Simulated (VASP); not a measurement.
# ZrOs (Cmmm) in VASP: a series of runs

Runs on ZrOs. Level: PBEsol. Tasks: single point.

Program: VASP 6.6.1. These are calculated values, not measurements. Logs are shortened: lines on timing, memory, paths and dates and some standing lists are left out, and cuts for length are marked.

### Step 1. The cell of the first run

It takes space group Cmmm (No. 65, orthorhombic). The conventional cell has a = 4.442 Å, b = 4.788 Å, c = 3.263 Å, α = 90.00°, β = 90.00°, γ = 90.00°. Within 3.6 Å of Zr (site symmetry mmm) lie 8 Os at 2.76 to 2.90 Å and 6 Zr at 3.26 to 3.27 Å. Within 3.6 Å of Os (site symmetry mmm) lie 8 Zr at 2.76 to 2.90 Å and 6 Os at 3.26 to 3.27 Å.

### Step 2. Single point, PBEsol (strain -0.0750 x Voigt [0, 0, 0, 0, 0, 1])

INCAR reads:

```
SYSTEM = ZrOs
PREC = Accurate
ENCUT = 520
EDIFF = 1E-7
ISMEAR = 0
SIGMA = 0.15
LREAL = .False.
LASPH = .True.
NELM = 80
ALGO = Fast
ISIF = 2
LWAVE = .False.
LCHARG = .True.
GGA = PS
LELF = .True.
LVHAR = .True.
NBANDS = 17
```

KPOINTS reads:

```
regular mesh
0
Gamma
  14 14 14
  0 0 0
```

POSCAR reads:

```
ZrOs
1.0
    3.2630000000     -0.1223625000      0.0000000000
   -0.1223625000      3.2630000000      0.0000000000
    0.0000000000      0.0000000000      3.2630000000
Zr Os
1 1
Direct
    0.5000000000      0.5000000000      0.5000000000
    0.0000000000      0.0000000000      0.0000000000
```

Potentials or basis: VASP PAW PBE potentials, release 64 (Zr_sv, Os).

Started as:

```sh
$ cat potpaw_PBE.64/Zr_sv/POTCAR potpaw_PBE.64/Os/POTCAR > POTCAR
$ mpirun -np 1 vasp_std > vasp.out
```

OUTCAR:

```text
SYSTEM = ZrOs
   PREC = Accurate
   ENCUT = 520
   EDIFF = 1E-7
   ISMEAR = 0
   LREAL = .False.
   LASPH = .True.
   NELM = 80
   ISIF = 2
   GGA = PS

 ion  position               nearest neighbor table
   1  0.500  0.500  0.500-   2 2.76   2 2.76   2 2.76   2 2.76   2 2.90   2 2.90   2 2.90   2 2.90

   2  0.000  0.000  0.000-   1 2.76   1 2.76   1 2.76   1 2.76   1 2.90   1 2.90   1 2.90   1 2.90

  LATTYP: Found a base centered orthorhombic cell.
 ALAT       =     4.4415321470
 B/A-ratio  =     1.0779220779
 C/A-ratio  =     0.7346563960

  Lattice vectors:

 A1 = (   3.2630000000,  -0.1223625000,   0.0000000000)
 A2 = (  -0.1223625000,   3.2630000000,   0.0000000000)
 A3 = (   0.0000000000,   0.0000000000,   3.2630000000)

Analysis of symmetry for initial positions (statically):
=====================================================================
 Subroutine PRICEL returns:
 Original cell was already a primitive cell.

 Routine SETGRP: Setting up the symmetry group for a
 base centered orthorhombic supercell.

 Subroutine GETGRP returns: Found  8 space group operations
 (whereof  8 operations were pure point group operations)
 out of a pool of  8 trial point group operations.

The static configuration has the point symmetry D_2h.

Analysis of symmetry for dynamics (positions and initial velocities):
=====================================================================
 Subroutine PRICEL returns:
 Original cell was already a primitive cell.

 Routine SETGRP: Setting up the symmetry group for a
 base centered orthorhombic supercell.

 Subroutine GETGRP returns: Found  8 space group operations
 (whereof  8 operations were pure point group operations)
 out of a pool of  8 trial point group operations.

The dynamic configuration has the point symmetry D_2h.

 Subroutine INISYM returns: Found  8 space group operations
 (whereof  8 operations are pure point group operations),
 and found     1 'primitive' translations

----------------------------------------------------------------------------------------

                                     Primitive cell

  volume of cell :      34.6929

  direct lattice vectors                    reciprocal lattice vectors
     3.263000000 -0.122362500  0.000000000     0.306898017  0.011508676  0.000000000
    -0.122362500  3.263000000  0.000000000     0.011508676  0.306898017  0.000000000
     0.000000000  0.000000000  3.263000000     0.000000000  0.000000000  0.306466442

  length of vectors
[... 83 lines left out ...]
   LREAL  =      F    real-space projection
   EDIFFG = 0.1E-05   stopping-criterion for IOM
   NSW    =      0    number of steps for IOM
   IBRION =     -1    ionic relax: 0-MD 1-quasi-New 2-CG
   NFREE  =      0    steps in history (QN), initial steepest desc. (CG)
   ISIF   =      2    stress and relaxation
   ISYM   =      2    0-nonsym 1-usesym 2-fastsym
   POTIM  = 0.5000    time-step for ionic-motion
   TEBEG  =    0.0;   TEEND  =   0.0 temperature during run
   PSTRESS=    0.0 pullay stress
   NELECT =      20.0000    total number of electrons
   NUPDOWN=      -1.0000    fix difference up-down
   EMIN   =  10.00;   EMAX   =-10.00  energy-range for DOS
   EFERMI =   0.00;   METHOD = LEGACY
   ISMEAR =     0;   SIGMA  =   0.15  broadening in eV -4-tet -1-fermi 0-gaus
   EFERMI_NEDOS =   21; number of points for ismear=-14 and -15
   IALGO  =     68    algorithm
   IMIX   =      4    mixing-type and parameters
     AMIX     =   0.40;   BMIX     =  1.00
     AMIX_MAG =   1.60;   BMIX_MAG =  1.00
  volume/ion in A,a.u.               =      17.35       117.06
  Fermi-wavevector in a.u.,A,eV,Ry     =   1.362505  2.574761 25.258130  1.856420
  Thomas-Fermi vector in A             =   2.488989
   LORBIT       =      0    0 simple, 1 ext, 2 COOP (PROOUT), +10 PAW based schemes
   GGA     = PS    functional components
   LHFCALC =     F    Hartree Fock is set to
   AEXX    =    0.0000 exact exchange contribution
   IVDW    =     0    specifies the selected vdW correction
   LEPSILON=     F    determine dielectric tensor
   LRPA    =     F    only Hartree local field effects (RPA)
 non-spin polarized calculation
 RMM-DIIS sequential band-by-band and
 Gauss-broadening in eV      SIGMA  =   0.15
  energy-cutoff  :      520.00
  volume of cell :       34.69
 maximum number of plane-waves:       954
   NGX = 13   NGY = 13   NGZ = 13

 number of electron      20.0000000 magnetization

 Free energy of the ion-electron system (eV)
  ---------------------------------------------------
  ext. energy  EPLUGINS =         0.00000000
  ---------------------------------------------------
  free energy    TOTEN  =       -22.36213171 eV

  energy without entropy =      -22.35825804  energy(sigma->0) =      -22.36019487

 E-fermi :   9.6724     XC(G=0): -12.7674

 val. band max:        9.6709737374   @ k =   0.5000   0.0000   0.1429
 cond. band min:       9.6749003910   @ k =   0.5000   0.1429   0.0000
 fundamental gap:      0.0039266536
 Fermi energy:         9.6724478751

 k-point     1 :       0.0000    0.0000    0.0000
  band No.  band energies     occupation
      1     -38.9354      2.00000
      2     -16.8528      2.00000
      3     -16.8271      2.00000
      4     -16.7998      2.00000
      5       1.7078      2.00000
      6       4.4620      2.00000
[... 457 lines left out ...]
      4     -16.8126      2.00000
      5       3.6967      2.00000
      6       5.5541      2.00000
[... 9 lines left out ...]
     16      15.8117      0.00000
     17      20.3716      0.00000

 [... further k-points ...]

------------------------ aborting loop because EDIFF is reached ----------------------------------------

  FORCE on cell =-STRESS in cart. coord.  units (eV):
  Direction    XX          YY          ZZ          XY          YZ          ZX
  --------------------------------------------------------------------------------------
  -------------------------------------------------------------------------------------
  Total       -0.4913172     -0.4913172     -0.3942370      1.5225516      0.0000000      0.0000000
  in kB      -22.6898933    -22.6898933    -18.2065623     70.3141205      0.0000000      0.0000000
  external PRESSURE =     -21.1954496 kB  Pullay stress =       0.0000000 kB

 VOLUME and BASIS-vectors are now :
 -----------------------------------------------------------------------------
  energy-cutoff  :      520.00
  volume of cell :       34.69
      direct lattice vectors                 reciprocal lattice vectors
     3.263000000 -0.122362500  0.000000000     0.306898017  0.011508676  0.000000000
    -0.122362500  3.263000000  0.000000000     0.011508676  0.306898017  0.000000000
     0.000000000  0.000000000  3.263000000     0.000000000  0.000000000  0.306466442

 POSITION                                       TOTAL-FORCE (eV/Angst)
 -----------------------------------------------------------------------------------
      1.57032      1.57032      1.63150        -0.000000      0.000000      0.000000
      0.00000      0.00000      0.00000         0.000000      0.000000      0.000000
 -----------------------------------------------------------------------------------
    total drift:                                0.000000     -0.000000     -0.000000

  FREE ENERGIE OF THE ION-ELECTRON SYSTEM (eV)
  ---------------------------------------------------
  free  energy   TOTEN  =       -22.3621317074 eV

  energy  without entropy=      -22.3582580395  energy(sigma->0) =      -22.36019487
```

stdout:

```text
POSCAR found type information on POSCAR ZrOs
 POSCAR found :  2 types and       2 ions
 scaLAPACK will be used
 -----------------------------------------------------------------------------
[... 72 lines left out ...]
 num prob  num prob  num prob  num prob  num prob  num prob  num prob  num prob  num prob  num prob  num prob  num prob  num prob  num prob WARNING in EDDRMM: call to ZHEGV failed, returncode =   8  4      5
 num prob  num prob WARNING in EDDRMM: call to ZHEGV failed, returncode =   6  3      5
 num prob  num prob  num prob WARNING in EDDRMM: call to ZHEGV failed, returncode =   6  3     16
 num prob  num prob  num prob  num prob  num prob  num prob  num prob  num prob  num prob WARNING in EDDRMM: call to ZHEGV failed, returncode =   6  3     12
 num prob  num prob  num prob  num prob  nu
```

Wall time 9.7 min (1 thread of Oxide Virtual Turin-like, shared host); peak memory 0.34 GiB.

What came out:

```yaml
Free_energy: -22.3621 eV
Pressure: -2.1 GPa
Band_gap_on_the_k_mesh: zero (bands 10 and 11 overlap by 1.39 eV)
```

Levels at points of the mesh, in eV from the Fermi level:
| k point | band 6 | band 7 | band 8 | band 9 | band 10 | band 11 | band 12 | band 13 | band 14 | band 15 |
| --- | --- | --- | --- | --- | --- | --- | --- | --- | --- | --- |
| (0.00, 0.00, 0.00) | -5.21 | -5.15 | -2.04 | -1.67 | -1.13 | 2.20 | 2.31 | 4.72 | 5.18 | 5.86 |
| (0.50, 0.00, 0.00) | -3.51 | -3.48 | -1.64 | -1.62 | -1.12 | -0.67 | 1.01 | 1.05 | 1.08 | 3.41 |
| (0.50, 0.50, 0.00) | -4.98 | -3.48 | -3.14 | 0.45 | 0.58 | 0.70 | 1.84 | 2.97 | 5.15 | 5.28 |
| (0.00, 0.00, 0.50) | -3.51 | -3.46 | -1.68 | -1.58 | -1.06 | -0.69 | 0.93 | 1.04 | 1.11 | 3.35 |
| (0.50, 0.00, 0.50) | -4.95 | -3.32 | -3.31 | 0.51 | 0.63 | 1.25 | 1.26 | 2.88 | 5.11 | 5.55 |
| (0.50, 0.50, 0.50) | -2.85 | -2.64 | -2.36 | -2.11 | -1.85 | 0.58 | 0.61 | 3.90 | 5.25 | 5.28 |

Caveat: the cell differs from its parent crystal (strain -0.0750 x Voigt [0, 0, 0, 0, 0, 1]); the PAW data sets were made with another functional, which shifts forces and pressure a little; spin-orbit coupling is left out, which moves the levels of the heavy elements.

### Step 3. Single point, PBEsol (strain +0.1312 x Voigt [0, 0, 0, 0, 0, 1])

INCAR reads:

```
SYSTEM = ZrOs
PREC = Accurate ; ENCUT = 520
EDIFF = 1E-6 ; ISMEAR = 0
SIGMA = 0.15 ; LREAL = .False.
LASPH = .True. ; NELM = 80
ALGO = Fast ; ISIF = 2
LWAVE = .False. ; LCHARG = .False.
GGA = PS ; NBANDS = 17
```

KPOINTS reads:

```
Automatic mesh
0
Gamma
  14 14 14
  0 0 0
```

POSCAR reads:

```
ZrOs
1.0
    3.2630000000      0.2140528000      0.0000000000
    0.2140528000      3.2630000000      0.0000000000
    0.0000000000      0.0000000000      3.2630000000
Zr Os
1 1
Direct
    0.5000000000      0.5000000000      0.5000000000
    0.0000000000      0.0000000000      0.0000000000
```

Potentials or basis: VASP PAW PBE potentials, release 64 (Zr_sv, Os).

Started as:

```sh
$ cat potpaw_PBE.64/Zr_sv/POTCAR potpaw_PBE.64/Os/POTCAR > POTCAR
$ mpirun -np 1 vasp_std > vasp.out
```

Wall time 4.5 min (1 thread of Oxide Virtual Turin-like, shared host); peak memory 0.35 GiB.

It converged, with:

```
Free energy            : -22.2429 eV
Pressure               : 0.0 GPa
Band gap on the k mesh : zero (bands 10 and 11 overlap by 1.50 eV)
```

Stress tensor (GPa, compression positive):
```
 -0.39 -12.73   0.00
-12.73  -0.39   0.00
  0.00   0.00   0.92
```

Levels at points of the mesh, in eV from the Fermi level:
```csv
k point,band 7,band 8,band 9,band 10,band 11,band 12,band 13,band 14
"(0.00, 0.00, 0.00)",-5.12,-2.43,-1.88,-0.86,2.27,2.57,4.39,5.06
"(0.50, 0.00, 0.00)",-3.50,-1.65,-1.59,-1.18,-0.70,1.00,1.03,1.23
"(0.50, 0.50, 0.00)",-3.68,-3.08,0.29,0.34,0.54,2.33,3.22,5.07
"(0.00, 0.00, 0.50)",-3.44,-1.72,-1.53,-1.00,-0.76,0.90,1.00,1.19
"(0.50, 0.00, 0.50)",-3.41,-3.36,0.46,0.69,1.27,1.30,2.95,5.10
"(0.50, 0.50, 0.50)",-2.52,-2.48,-2.10,-1.63,0.49,0.56,3.90,5.14
```

Caveat: the cell differs from its parent crystal (strain +0.1312 x Voigt [0, 0, 0, 0, 0, 1]); the PAW data sets were made with another functional, which shifts forces and pressure a little; spin-orbit coupling is left out, which moves the levels of the heavy elements.

### Step 4. Single point, PBEsol (strain +0.0937 x Voigt [0, 0, 0, 0, 0, 1])

INCAR reads:

```
SYSTEM = ZrOs
ALGO = Fast ; EDIFF = 1E-6
ENCUT = 520 ; GGA = PS
ISIF = 2 ; ISMEAR = 0
LASPH = .TRUE. ; LCHARG = .FALSE.
LREAL = .FALSE. ; LWAVE = .FALSE.
NBANDS = 17 ; NELM = 100
PREC = Accurate ; SIGMA = 0.15
```

KPOINTS reads:

```
k-points
0
G
  14 14 14
  0 0 0
```

POSCAR reads:

```
ZrOs
1.0
    3.2630000000      0.1528715500      0.0000000000
    0.1528715500      3.2630000000      0.0000000000
    0.0000000000      0.0000000000      3.2630000000
Zr Os
1 1
Direct
    0.5000000000      0.5000000000      0.5000000000
    0.0000000000      0.0000000000      0.0000000000
```

Potentials or basis: VASP PAW PBE potentials, release 64 (Zr_sv, Os).

Started as:

```sh
$ cat potpaw_PBE.64/Zr_sv/POTCAR potpaw_PBE.64/Os/POTCAR > POTCAR
$ mpirun -np 1 vasp_std > vasp.out
```

OUTCAR:

```text
SYSTEM = ZrOs
   EDIFF = 1E-6
   ENCUT = 520
   GGA = PS
   ISIF = 2
   ISMEAR = 0
   LASPH = .TRUE.
   LREAL = .FALSE.
   NELM = 100
   PREC = Accurate

 ion  position               nearest neighbor table
   1  0.500  0.500  0.500-   2 2.74   2 2.74   2 2.74   2 2.74   2 2.91   2 2.91   2 2.91   2 2.91

   2  0.000  0.000  0.000-   1 2.74   1 2.74   1 2.74   1 2.74   1 2.91   1 2.91   1 2.91   1 2.91

  LATTYP: Found a base centered orthorhombic cell.
 ALAT       =     4.3983858347
 B/A-ratio  =     1.0983056182
 C/A-ratio  =     0.7418630658

  Lattice vectors:

 A1 = (  -0.1528715500,  -3.2630000000,   0.0000000000)
 A2 = (   3.2630000000,   0.1528715500,   0.0000000000)
 A3 = (   0.0000000000,   0.0000000000,   3.2630000000)

Analysis of symmetry for initial positions (statically):
=====================================================================
 Subroutine PRICEL returns:
 Original cell was already a primitive cell.

 Routine SETGRP: Setting up the symmetry group for a
 base centered orthorhombic supercell.

 Subroutine GETGRP returns: Found  8 space group operations
 (whereof  8 operations were pure point group operations)
[... 164 lines left out ...]

 E-fermi :   9.6825     XC(G=0): -12.7695

 val. band max:        9.6808509993   @ k =  -0.4286   0.4286   0.0714
 cond. band min:       9.6852373241   @ k =   0.5000   0.0000   0.1429
 fundamental gap:      0.0043863248
 Fermi energy:         9.6824586506

 k-point     1 :       0.0000    0.0000    0.0000
  band No.  band energies     occupation
      1     -38.9212      2.00000
      2     -16.8470      2.00000
      3     -16.8152      2.00000
      4     -16.7808      2.00000
      5       1.7185      2.00000
      6       4.4470      2.00000
[... 457 lines left out ...]
      4     -16.7929      2.00000
      5       3.4655      2.00000
      6       5.1866      2.00000
[... 9 lines left out ...]
     16      16.1163      0.00000
     17      21.7380      0.00000

 [... further k-points ...]

------------------------ aborting loop because EDIFF is reached ----------------------------------------

  FORCE on cell =-STRESS in cart. coord.  units (eV):
  Direction    XX          YY          ZZ          XY          YZ          ZX
  --------------------------------------------------------------------------------------
  -------------------------------------------------------------------------------------
  Total       -0.3792426     -0.3792426     -0.2328358     -1.9205830      0.0000000      0.0000000
  in kB      -17.5279368    -17.5279368    -10.7612686    -88.7660155      0.0000000      0.0000000
  external PRESSURE =     -15.2723807 kB  Pullay stress =       0.0000000 kB

 VOLUME and BASIS-vectors are now :
 -----------------------------------------------------------------------------
  energy-cutoff  :      520.00
  volume of cell :       34.67
      direct lattice vectors                 reciprocal lattice vectors
     3.263000000  0.152871550  0.000000000     0.307140592 -0.014389537  0.000000000
     0.152871550  3.263000000  0.000000000    -0.014389537  0.307140592  0.000000000
     0.000000000  0.000000000  3.263000000     0.000000000  0.000000000  0.306466442

 POSITION                                       TOTAL-FORCE (eV/Angst)
 -----------------------------------------------------------------------------------
      1.70794      1.70794      1.63150         0.000000      0.000000      0.000000
      0.00000      0.00000      0.00000        -0.000000      0.000000      0.000000
 -----------------------------------------------------------------------------------
    total drift:                               -0.000000     -0.000000     -0.000000

  FREE ENERGIE OF THE ION-ELECTRON SYSTEM (eV)
  ---------------------------------------------------
  free  energy   TOTEN  =       -22.3302091963 eV

  energy  without entropy=      -22.3260859378  energy(sigma->0) =      -22.32814757
```

stdout:

```text
POSCAR found type information on POSCAR ZrOs
 POSCAR found :  2 types and       2 ions
 scaLAPACK will be used
 -----------------------------------------------------------------------------
|                                                                             |
|                                                                             |
[... 29 lines left out ...]
WARNING in EDDRMM: call to ZHEGV failed, returncode =   6  3      7
WARNING in EDDRMM: call to ZHEGV failed, returncode =   6  3     15
WARNING in EDDRMM: call to ZHEGV failed, returncode =   6  3     14
WARNING in EDDRMM: call to ZHEGV failed, returncode =   6  3     12
WARNING in EDDRMM: call to ZHEGV failed, returncode =   6  3      5
WARNING in EDDRMM: call to ZHEGV failed, returncode =   6  3      6
WARNING in EDDRMM: call to ZHEGV failed, returncode =   6  3     14
WARNING in EDDRMM: call to ZHEGV failed, returncode =   6  3     16
```

Wall time 7.9 min (1 thread of Oxide Virtual Turin-like, shared host); peak memory 0.35 GiB.

What came out:

```yaml
Free_energy: -22.3302 eV
Pressure: -1.5 GPa
Band_gap_on_the_k_mesh: zero (bands 10 and 11 overlap by 1.42 eV)
```

Levels at points of the mesh, in eV from the Fermi level:
```
           k point  band 8  band 9  band 10  band 11  band 12  band 13
(0.00, 0.00, 0.00)   -2.16   -1.73    -1.03     2.22     2.38     4.60
(0.50, 0.00, 0.00)   -1.64   -1.61    -1.14    -0.67     1.01     1.04
(0.50, 0.50, 0.00)   -3.12    0.40     0.57     0.58     2.00     3.04
(0.00, 0.00, 0.50)   -1.69   -1.57    -1.04    -0.71     0.92     1.03
(0.50, 0.00, 0.50)   -3.32    0.50     0.65     1.26     1.27     2.90
(0.50, 0.50, 0.50)   -2.41   -2.11    -1.78     0.56     0.59     3.90
```

Caveat: the cell differs from its parent crystal (strain +0.0937 x Voigt [0, 0, 0, 0, 0, 1]); the PAW data sets were made with another functional, which shifts forces and pressure a little; spin-orbit coupling is left out, which moves the levels of the heavy elements.

(Part 1 of 2 ends here.)
